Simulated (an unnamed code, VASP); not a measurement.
## Cross-check of Ba3Al5 (P6_3/mmc) between VASP and the unnamed code

Aim: how closely do two programs agree when they are given the same cell, functional and k mesh? The cell is taken from a series of runs on this material, whose earlier steps may have relaxed, scaled, displaced or heated it; both programs get it as it stands.

Calculated with the unnamed code; plane waves, with VASP 6.6.1 beside it; PBE.

## Step 1: Starting point

The structure is hexagonal, space group P6_3/mmc (No. 194). Conventional cell: a = 6.075 Å, b = 6.075 Å, c = 14.812 Å, α = 90.00°, β = 90.00°, γ = 120.00°. Ba has 12 Al at 3.91 to 4.05 Å and 6 Ba at 3.97 Å nearest. Nearest to Ba lie 10 Al at 3.51 to 3.60 Å and 4 Ba at 3.67 to 3.97 Å. Nearest to Al lie 6 Al at 2.72 to 3.25 Å and 6 Ba at 3.55 to 4.05 Å. Nearest to Al lie 4 Al at 2.72 to 3.94 Å and 7 Ba at 3.51 to 3.91 Å. Farther neighbours are not listed.

## Step 2: VASP: relaxation of cell and atoms, PBE

The relaxed volume is the usual yardstick between codes: in a stiff, nearly cubic crystal its relative difference is about their pressure difference at one cell divided by the bulk modulus.

Lines of VASP's logs that name or quote its potential files are left out.

Contents of INCAR:

```
SYSTEM = Ba3Al5
PREC = Accurate
ENCUT = 500
EDIFF = 1E-07
NELM = 120
ISMEAR = -1
SIGMA = 0.05
LREAL = .FALSE.
ALGO = Normal
GGA = PE
NBANDS = 61
LORBIT = 11
LWAVE = .FALSE.
LCHARG = .FALSE.
ISIF = 3
IBRION = 2
NSW = 80
EDIFFG = -0.005
LASPH = .TRUE.
GGA_COMPAT = .FALSE.
NELMIN = 4
KPAR = 4
```

Contents of POSCAR:

```
Ba3Al5
1.0
    6.0752980000      0.0000000000      0.0000000000
   -3.0376490000      5.2613630000      0.0000000000
    0.0000000000      0.0000000000     14.8115730000
Ba Al
6 10
Direct
    0.0000000000      0.0000000000      0.5000000338
    0.0000000000      0.0000000000      0.0000000000
    0.3333333017      0.6666666033      0.8739933294
    0.6666666983      0.3333333967      0.3739932956
    0.6666666983      0.3333333967      0.1260066706
    0.3333333017      0.6666666033      0.6260067044
    0.8451362318      0.6902724636      0.7500000169
    0.1548636694      0.8451361368      0.2499999831
    0.6902724674      0.8451361368      0.2499999831
    0.3097275326      0.1548638632      0.7500000169
    0.8451362356      0.1548636732      0.7500000169
    0.1548637682      0.3097275364      0.2499999831
    0.3333333017      0.6666666033      0.1171493399
    0.6666666983      0.3333333967      0.6171493062
    0.6666666983      0.3333333967      0.8828506601
    0.3333333017      0.6666666033      0.3828506938
```

Contents of KPOINTS:

```
Automatic mesh
0
Gamma
8 8 3
0 0 0
```

Potentials, in the order of the species: Ba_sv and Al (PBE family, release 64).

Started as:

```
$ mpirun -np 4 vasp_std
```

Numbers of over 12 decimals in the logs are rounded to 6 here.

What it wrote:

```text
[banner, memory and clock lines left out]
running    4 mpi-ranks, on    1 nodes
 distrk:  each k-point on    1 cores,    4 groups
 distr:  one band on    1 cores,    1 groups

 POSCAR found type information on POSCAR BaAl
 POSCAR found :  2 types and      16 ions
 LDA part: xc-table for (Slater+PW92), standard interpolation
 POSCAR, INCAR and KPOINTS ok, starting setup
 FFT: planning ... GRIDC
 FFT: planning ... GRID_SOFT
 FFT: planning ... GRID
 WAVECAR not read
 entering main loop
       N       E                     dE             d eps       ncg     rms          rms(c)
DAV:   1     0.518512410909E+03    0.51851E+03   -0.34766E+04  2440   0.120E+03
DAV:   2    -0.380995857281E+01   -0.52232E+03   -0.50834E+03  3425   0.214E+02
DAV:   3    -0.521189709804E+02   -0.48309E+02   -0.47675E+02  3112   0.663E+01
DAV:   4    -0.536664256518E+02   -0.15475E+01   -0.15417E+01  3696   0.107E+01
DAV:   5    -0.536966752116E+02   -0.30250E-01   -0.30231E-01  3136   0.149E+00    0.936E+00
DAV:   6    -0.527091550055E+02    0.98752E+00   -0.21410E+00  2936   0.394E+00    0.578E+00
DAV:   7    -0.526035640313E+02    0.10559E+00   -0.14456E+00  3168   0.349E+00    0.100E+00
DAV:   8    -0.525930335525E+02    0.10530E-01   -0.33449E-01  2809   0.130E+00    0.423E-01
DAV:   9    -0.525931307973E+02   -0.97245E-04   -0.31590E-02  2848   0.485E-01    0.196E-01
DAV:  10    -0.525932436481E+02   -0.11285E-03   -0.69649E-03  3160   0.244E-01    0.749E-02
DAV:  11    -0.525932701576E+02   -0.26510E-04   -0.84633E-04  3008   0.801E-02    0.445E-02
DAV:  12    -0.525932833813E+02   -0.13224E-04   -0.24693E-04  3312   0.459E-02    0.106E-02
DAV:  13    -0.525932760049E+02    0.73764E-05   -0.49968E-05  2992   0.195E-02    0.554E-03
DAV:  14    -0.525932757024E+02    0.30244E-06   -0.55976E-06  3208   0.528E-03    0.320E-03
DAV:  15    -0.525932749234E+02    0.77904E-06   -0.98121E-07  2904   0.286E-03    0.109E-03
DAV:  16    -0.525932748165E+02    0.10693E-06   -0.12258E-07  2040   0.997E-04    0.351E-04
DAV:  17    -0.525932748748E+02   -0.58373E-07   -0.25820E-08  1520   0.551E-04
   1 F= -.52593275E+02 E0= -.52561214E+02  d E =-.525933E+02
[...]
2 F= -.52598348E+02 E0= -.52566024E+02  d E =-.507273E-02
[...]
3 F= -.52600204E+02 E0= -.52567594E+02  d E =-.692908E-02
[...]
4 F= -.52601709E+02 E0= -.52569182E+02  d E =-.150468E-02
[...]
5 F= -.52601855E+02 E0= -.52569368E+02  d E =-.165087E-02
[...]
6 F= -.52602211E+02 E0= -.52569787E+02  d E =-.356644E-03
 trial-energy change:   -0.000357  1 .order   -0.000350   -0.000542   -0.000158
 step:   1.7955(harm=  1.8609)  dis= 0.00217  next Energy=   -52.602240 (dE=-0.386E-03)
 bond charge predicted
       N       E                     dE             d eps       ncg     rms          rms(c)
DAV:   1    -0.526023071465E+02   -0.95669E-04   -0.55234E-03  2465   0.234E-01    0.375E-02
DAV:   2    -0.526022650929E+02    0.42054E-04   -0.15674E-04  3000   0.377E-02    0.209E-02
DAV:   3    -0.526022447462E+02    0.20347E-04   -0.54695E-05  3080   0.231E-02    0.442E-03
DAV:   4    -0.526022440283E+02    0.71795E-06   -0.47985E-06  3160   0.520E-03    0.304E-03
DAV:   5    -0.526022433966E+02    0.63172E-06   -0.39585E-07  2424   0.164E-03    0.162E-03
DAV:   6    -0.526022427811E+02    0.61546E-06   -0.14846E-07  1875   0.123E-03    0.310E-04
DAV:   7    -0.526022427873E+02   -0.61509E-08   -0.17918E-08  1505   0.474E-04
   7 F= -.52602243E+02 E0= -.52569842E+02  d E =-.387958E-03
 curvature:  -1.22 expect dE=-0.681E-05 dE for cont linesearch -0.518E-06
 trial: gam=-0.05033 g(F)=  0.398E-05 g(S)=  0.160E-05 ort = 0.153E-04 (trialstep = 0.141E+01)
 search vector abs. value=  0.544E-05
 reached required accuracy - stopping structural energy minimisation
```

OUTCAR, selected parts (step 2):

```text
ion  position               nearest neighbor table
   1  0.000  0.000  0.500-  14 3.91  14 3.91  14 3.91  16 3.91  16 3.91  16 3.91   6 3.97   6 3.97
                             6 3.97   4 3.97   4 3.97   4 3.97  11 4.05  10 4.05   7 4.05   8 4.05
   2  0.000  0.000  0.000-  13 3.91  15 3.91  15 3.91  13 3.91  13 3.91  15 3.91   3 3.97   5 3.97
                             3 3.97   5 3.97   3 3.97   5 3.97  11 4.05  10 4.05   9 4.05   8 4.05
   3  0.333  0.667  0.874-  15 3.51  15 3.51  15 3.51  10 3.55   7 3.55   7 3.55  11 3.55  11 3.55
                            10 3.55  13 3.60   6 3.67   2 3.97   2 3.97   2 3.97
   4  0.667  0.333  0.374-  16 3.51  16 3.51  16 3.51   9 3.55   8 3.55  12 3.55  12 3.55   8 3.55
                             9 3.55  14 3.60   5 3.67   1 3.97   1 3.97   1 3.97
   5  0.667  0.333  0.126-  13 3.51  13 3.51  13 3.51   9 3.55   8 3.55  12 3.55  12 3.55   8 3.55
                             9 3.55  15 3.60   4 3.67   2 3.97   2 3.97   2 3.97
   6  0.333  0.667  0.626-  14 3.51  14 3.51  14 3.51  10 3.55   7 3.55   7 3.55  11 3.55  11 3.55
                            10 3.55  16 3.60   3 3.67   1 3.97   1 3.97   1 3.97
   7  0.845  0.690  0.750-  15 2.72  14 2.72  11 2.82  10 2.82  10 3.25  11 3.25   3 3.55   6 3.55
                             3 3.55   6 3.55   2 4.05   1 4.05
   8  0.155  0.845  0.250-  13 2.72  16 2.72   9 2.82  12 2.82  12 3.25   9 3.25   5 3.55   4 3.55
                             5 3.55   4 3.55   2 4.05   1 4.05
   9  0.690  0.845  0.250-  13 2.72  16 2.72   8 2.82  12 2.82  12 3.25   8 3.25   5 3.55   4 3.55
                             5 3.55   4 3.55   2 4.05   1 4.05
  10  0.310  0.155  0.750-  15 2.72  14 2.72  11 2.82   7 2.82   7 3.25  11 3.25   3 3.55   6 3.55
                             3 3.55   6 3.55   2 4.05   1 4.05
  11  0.845  0.155  0.750-  15 2.72  14 2.72  10 2.82   7 2.82  10 3.25   7 3.25   3 3.55   6 3.55
                             3 3.55   6 3.55   2 4.05   1 4.05
  12  0.155  0.310  0.250-  13 2.72  16 2.72   8 2.82   9 2.82   9 3.25   8 3.25   5 3.55   4 3.55
                             5 3.55   4 3.55   2 4.05   1 4.05
  13  0.333  0.667  0.117-  12 2.72   9 2.72   8 2.72   5 3.51   5 3.51   5 3.51   3 3.60   2 3.91
                             2 3.91   2 3.91
  14  0.667  0.333  0.617-   7 2.72  10 2.72  11 2.72   6 3.51   6 3.51   6 3.51   4 3.60   1 3.91
                             1 3.91   1 3.91
  15  0.667  0.333  0.883-   7 2.72  10 2.72  11 2.72   3 3.51   3 3.51   3 3.51   5 3.60   2 3.91
                             2 3.91   2 3.91
  16  0.333  0.667  0.383-  12 2.72   9 2.72   8 2.72   4 3.51   4 3.51   4 3.51   6 3.60   1 3.91
                             1 3.91   1 3.91

  LATTYP: Found a hexagonal cell.
 ALAT       =     6.0752980000
 C/A-ratio  =     2.4379994199

 Subroutine GETGRP returns: Found 24 space group operations
 (whereof 12 operations were pure point group operations)

The static configuration has the point symmetry D_3d.
 The point group associated with its full space group is D_6h.

 Found     20 irreducible k-points:

   k-points           NKPTS =     20   k-points in BZ     NKDIM =     20   number of bands    NBANDS=     61

   dimension x,y,z NGX =    48 NGY =   48 NGZ =  108
   dimension x,y,z NGXF=    96 NGYF=   96 NGZF=  216

   ENCUT  =  500.0 eV  36.75 Ry    6.06 a.u.  11.08 11.08 27.00*2*pi/ulx,y,z

   NELECT =      90.0000    total number of electrons

 k-points in reciprocal lattice and weights: Automatic mesh
   0.00000000  0.00000000  0.00000000       0.005
   0.12500000 -0.00000000  0.00000000       0.031
   0.25000000 -0.00000000  0.00000000       0.031
   0.37500000 -0.00000000  0.00000000       0.031
   0.50000000 -0.00000000  0.00000000       0.016
   0.12500000  0.12500000  0.00000000       0.031
   0.25000000  0.12500000  0.00000000       0.062
   0.37500000  0.12500000  0.00000000       0.062
   0.25000000  0.25000000  0.00000000       0.031
[...]
0.25000000  0.25000000  0.33333333       0.062
   0.37500000  0.25000000  0.33333333       0.062

 average (electrostatic) potential at core
       1 -36.9883       2 -36.9883       3 -36.0004       4 -36.0003       5 -36.0004
       6 -36.0003       7 -76.2212       8 -76.2212       9 -76.2212      10 -76.2212
      11 -76.2212      12 -76.2212      13 -76.1411      14 -76.1411      15 -76.1411
      16 -76.1411

 E-fermi :   3.9043

 k-point     1 :       0.0000    0.0000    0.0000
  band No.  band energies     occupation
    ...
     41       2.6636      2.00000
     42       2.6636      2.00000
     43       2.8495      2.00000
     44       3.0728      2.00000
     45       3.0728      2.00000
     46       4.0793      0.05858
     47       4.0794      0.05858
     48       4.2022      0.00516
     49       4.6332      0.00000
     50       4.6497      0.00000
    ...

 k-point     2 :       0.1250   -0.0000    0.0000
  band No.  band energies     occupation
    ...
     41       2.6764      2.00000
     42       2.7501      2.00000
     43       2.8158      2.00000
     44       3.0078      2.00000
     45       3.1395      2.00000
     46       4.1555      0.01307
     47       4.1629      0.01129
     48       4.2280      0.00308
     49       4.7046      0.00000
     50       4.7216      0.00000
    ...

 k-point     3 :       0.2500   -0.0000    0.0000
  band No.  band energies     occupation
    ...
     41       2.9767      2.00000
     42       3.0909      2.00000
     43       3.1063      2.00000
     44       3.1613      2.00000
     45       3.3121      1.99999
     46       4.1115      0.03121
     47       4.3613      0.00021
     48       4.3701      0.00018
     49       4.8580      0.00000
     50       4.9253      0.00000
    ...

  Total        0.0112870      0.0112870      0.0166340      0.0000000      0.0000000      0.0000000
  in kB        0.0382810      0.0382810      0.0564158      0.0000000      0.0000000      0.0000000
  external PRESSURE =       0.0443259 kB  Pullay stress =       0.0000000 kB

  energy-cutoff  :      500.00
  volume of cell :      472.40
      direct lattice vectors                 reciprocal lattice vectors
     6.080063986  0.000000000  0.000000000     0.164471953  0.094957916  0.000000000
    -3.040031993  5.265490466 -0.000000000     0.000000000  0.189915831  0.000000000
    -0.000000000 -0.000000000 14.755713946     0.000000000  0.000000000  0.067770357

 POSITION                                       TOTAL-FORCE (eV/Angst)
 -----------------------------------------------------------------------------------
     -0.00000     -0.00000      7.37786        -0.000000      0.000000      0.000000
      0.00000      0.00000      0.00000        -0.000000      0.000000      0.000000
      0.00000      3.51033     12.90518        -0.000000      0.000000     -0.002397
      3.04003      1.75516      5.52732        -0.000000      0.000000     -0.002397
      3.04003      1.75516      1.85053        -0.000000      0.000000      0.002397
      0.00000      3.51033      9.22839        -0.000000      0.000000      0.002397
      3.04003      3.64242     11.06679        -0.000000     -0.002853      0.000000
     -1.63441      4.45395      3.68893         0.002471     -0.001426      0.000000
      1.63441      4.45395      3.68893        -0.002471     -0.001426      0.000000
      1.40562      0.81154     11.06679         0.002471      0.001426     -0.000000
      4.67444      0.81154     11.06679        -0.002471      0.001426     -0.000000
      0.00000      1.62307      3.68893        -0.000000      0.002853      0.000000
      0.00000      3.51033      1.70688        -0.000000      0.000000     -0.001636
      3.04003      1.75516      9.08474        -0.000000      0.000000     -0.001636
      3.04003      1.75516     13.04883        -0.000000      0.000000      0.001636
      0.00000      3.51033      5.67097        -0.000000      0.000000      0.001636
 -----------------------------------------------------------------------------------
    total drift:                               -0.000006     -0.000029     -0.000297

  FREE ENERGIE OF THE ION-ELECTRON SYSTEM (eV)
  ---------------------------------------------------
  free  energy   TOTEN  =       -52.6022427873 eV

  energy  without entropy=      -52.5374410943  energy(sigma->0) =      -52.56984194

 reached required accuracy - stopping structural energy minimisation

 total charge
# of ion       s       p       d       tot
------------------------------------------
    1        2.032   5.573   0.290   7.895
    2        2.032   5.573   0.290   7.895
    3        2.027   5.561   0.437   8.025
    4        2.027   5.561   0.437   8.025
    5        2.027   5.561   0.437   8.025
    6        2.027   5.561   0.437   8.025
    7        0.433   0.342   0.000   0.775
    8        0.433   0.342   0.000   0.775
    9        0.433   0.342   0.000   0.775
   10        0.433   0.342   0.000   0.775
   11        0.433   0.342   0.000   0.775
   12        0.433   0.342   0.000   0.775
   13        0.454   0.340   0.000   0.794
   14        0.454   0.340   0.000   0.794
   15        0.454   0.340   0.000   0.794
   16        0.454   0.340   0.000   0.794
--------------------------------------------------
tot         16.586  36.804   2.326  55.717

[... 3 further parts left out ...]
```

The run keeps the 24 symmetry operations of its start, so it cannot find a distortion of lower symmetry.

(Part 1 of 2 ends here.)

[Lines on the potential files, build, host, timing and source positions are cut from VASP's logs without a mark.]

[Logs are printed without paths, hosts, clocks, repeated set-up lines and the standing remarks that a program may print on its own settings, such as how far it seeks lower states.]

[Hosts, paths, dates, database ids (printed as entryN), source tags and the programs' standing remarks are cut or masked in the printed files.]

[VASP runs that did not converge can be left out without a line of their own.]
